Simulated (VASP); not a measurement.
# NiAsRh (P4/nmm) in VASP: a series of runs, part 2 of 2

VASP 6.6.1. Earlier steps stand in the parts before.

### 4 Single point, PBEsol (14.16 Å³/atom)

This run uses another cell than the first one, of 14.16 Å³/atom.

Contents of INCAR:

```
SYSTEM = NiAsRh
PREC     = Accurate       ! precision mode
ENCUT    = 520            ! plane-wave cutoff, eV
EDIFF    = 1E-7           ! SCF threshold, eV
ISMEAR   = 0              ! smearing method
SIGMA    = 0.1            ! smearing width, eV
LREAL    = .False.        ! projectors in reciprocal space
LASPH    = .True.         ! aspherical terms in the spheres
NELM     = 80             ! most SCF steps
ALGO     = Fast           ! electronic algorithm
ISIF     = 2              ! what is computed and relaxed
LWAVE    = .False.        ! write WAVECAR
LCHARG   = .True.         ! write CHGCAR
GGA      = PS             ! functional
LELF     = .True.         ! ELF
LVHAR    = .True.       
NBANDS   = 39             ! bands
```

Contents of KPOINTS:

```
Automatic mesh
0
Gamma
  10 10 6
  0 0 0
```

Contents of POSCAR:

```
NiAsRh
1.0
    3.6966059471      0.0000000000      0.0000000000
    0.0000000000      3.6966059471      0.0000000000
    0.0000000000      0.0000000000      6.2194724364
Ni As Rh
2 2 2
Direct
    0.0000000000      0.0000000000      0.0000000000
    0.5000000000      0.5000000000      0.0000000000
    0.0000000000      0.5000000000      0.2503373192
    0.5000000000      0.0000000000      0.7496626808
    0.0000000000      0.5000000000      0.6366235687
    0.5000000000      0.0000000000      0.3633764313
```

Potentials or basis: VASP PAW PBE potentials, release 64 (Ni, As, Rh_pv).

Started as:

```
cat potpaw_PBE.64/Ni/POTCAR potpaw_PBE.64/As/POTCAR potpaw_PBE.64/Rh_pv/POTCAR > POTCAR
mpirun -np 1 vasp_std > vasp.out
```

OUTCAR:

```text
SYSTEM = NiAsRh
   PREC = Accurate
   ENCUT = 520
   EDIFF = 1E-7
   ISMEAR = 0
   LREAL = .False.
   LASPH = .True.
   NELM = 80
   ISIF = 2
   GGA = PS

 ion  position               nearest neighbor table
   1  0.000  0.000  0.000-   3 2.42   4 2.42   3 2.42   4 2.42   2 2.61   2 2.61   2 2.61   2 2.61
                             5 2.92   6 2.92   6 2.92   5 2.92
   2  0.500  0.500  0.000-   3 2.42   4 2.42   4 2.42   3 2.42   1 2.61   1 2.61   1 2.61   1 2.61
                             5 2.92   6 2.92   5 2.92   6 2.92
   3  0.000  0.500  0.250-   5 2.40   2 2.42   1 2.42   1 2.42   2 2.42   6 2.71   6 2.71   6 2.71
[... 1226 lines left out ...]
  -------------------------------------------------------------------------------------
  Total       -8.4271809     -8.4271809     -8.2813793      0.0000000      0.0000000      0.0000000
  in kB     -158.8667596   -158.8667596   -156.1181502      0.0000000      0.0000000      0.0000000
  external PRESSURE =    -157.9505565 kB  Pullay stress =       0.0000000 kB

 VOLUME and BASIS-vectors are now :
 -----------------------------------------------------------------------------
  energy-cutoff  :      520.00
  volume of cell :       84.99
      direct lattice vectors                 reciprocal lattice vectors
     3.696605947  0.000000000  0.000000000     0.270518420  0.000000000  0.000000000
     0.000000000  3.696605947  0.000000000     0.000000000  0.270518420  0.000000000
     0.000000000  0.000000000  6.219472436     0.000000000  0.000000000  0.160785342

 POSITION                                       TOTAL-FORCE (eV/Angst)
 -----------------------------------------------------------------------------------
      0.00000      0.00000      0.00000         0.000000     -0.000000     -0.000000
      1.84830      1.84830      0.00000         0.000000      0.000000     -0.000000
      0.00000      1.84830      1.55697         0.000000      0.000000      0.012580
      1.84830      0.00000      4.66251        -0.000000     -0.000000     -0.012580
      0.00000      1.84830      3.95946         0.000000      0.000000      0.010056
      1.84830      0.00000      2.26001        -0.000000      0.000000     -0.010056
 -----------------------------------------------------------------------------------
    total drift:                                0.000000      0.000000      0.000000

  FREE ENERGIE OF THE ION-ELECTRON SYSTEM (eV)
  ---------------------------------------------------
  free  energy   TOTEN  =       -41.0058178568 eV

  energy  without entropy=      -41.0021827283  energy(sigma->0) =      -41.00400029
```

stdout:

```text
POSCAR found type information on POSCAR NiAsRh
 POSCAR found :  3 types and       6 ions
 scaLAPACK will be used
 -----------------------------------------------------------------------------
|                                                                             |
|                                                                             |
|     You enforced a specific xc type in the INCAR file but a different       |
|     I HOPE YOU KNOW WHAT YOU ARE DOING!                                     |
|                                                                             |
 -----------------------------------------------------------------------------

 LDA part: xc-table for (Slater+PW92), standard interpolation
 POSCAR, INCAR and KPOINTS ok, starting setup
 FFT: planning ... GRIDC
 FFT: planning ... GRID_SOFT
 FFT: planning ... GRID
 WAVECAR not read
 entering main loop
```

It took 2.7 min on 1 thread of AMD EPYC 9R45 (Zen 5), shared host; peak memory 0.34 GiB.

Results:

| Quantity | Value |
| --- | --- |
| Free energy | -41.0058 eV |
| Pressure | -15.8 GPa |
| Largest force | 0.013 eV/Å |
| Band gap on the k mesh | zero (bands 30 and 31 overlap by 1.40 eV) |

Forces in eV/Å, atoms in the order of the input:
```
Ni   0.000  0.000  0.000
Ni   0.000  0.000  0.000
As   0.000  0.000  0.013
As   0.000  0.000 -0.013
Rh   0.000  0.000  0.010
Rh   0.000  0.000 -0.010
```

Stress tensor (GPa, compression positive):
```
-15.89   0.00   0.00
  0.00 -15.89   0.00
  0.00   0.00 -15.61
```

Caveat: the cell stands under tension; the PAW data sets were made with another functional, which shifts forces and pressure a little. Spin polarisation is off, so any magnetic state and its effect on volume and gap are missing.

### 5 The runs side by side

| cell | further INCAR settings | gap on the mesh (eV) | pressure (GPa) | largest force (eV/Å) |
| --- | --- | --- | --- | --- |
| a = 3.599, b = 3.599, c = 6.143 Å, 6 atoms, atomic positions A | ALGO = Fast; EDIFF = 1e-07; NBANDS = 39 | none | -5.5 | 0.02 |
| a = 3.641, b = 3.641, c = 6.179 Å, 6 atoms, atomic positions B | ALGO = Fast; EDIFF = 1e-06; NBANDS = 39 | none | -10.4 | 0.03 |
| a = 3.697, b = 3.697, c = 6.219 Å, 6 atoms, atomic positions C | ALGO = Fast; EDIFF = 1e-07; NBANDS = 39 | none | -15.8 | 0.01 |

Alike in all rows: task single point; level PBEsol; potentials or basis VASP PAW PBE potentials, release 64 (Ni, As, Rh_pv); no spin polarisation; k mesh 10 × 10 × 6; cutoff (eV) 520; smearing gaussian 0.1 eV.

Caveats: the cell stands under tension; the PAW data sets were made with another functional, which shifts forces and pressure a little.

Total energies depend on the potentials used, so only differences within one code and one set of settings carry meaning.
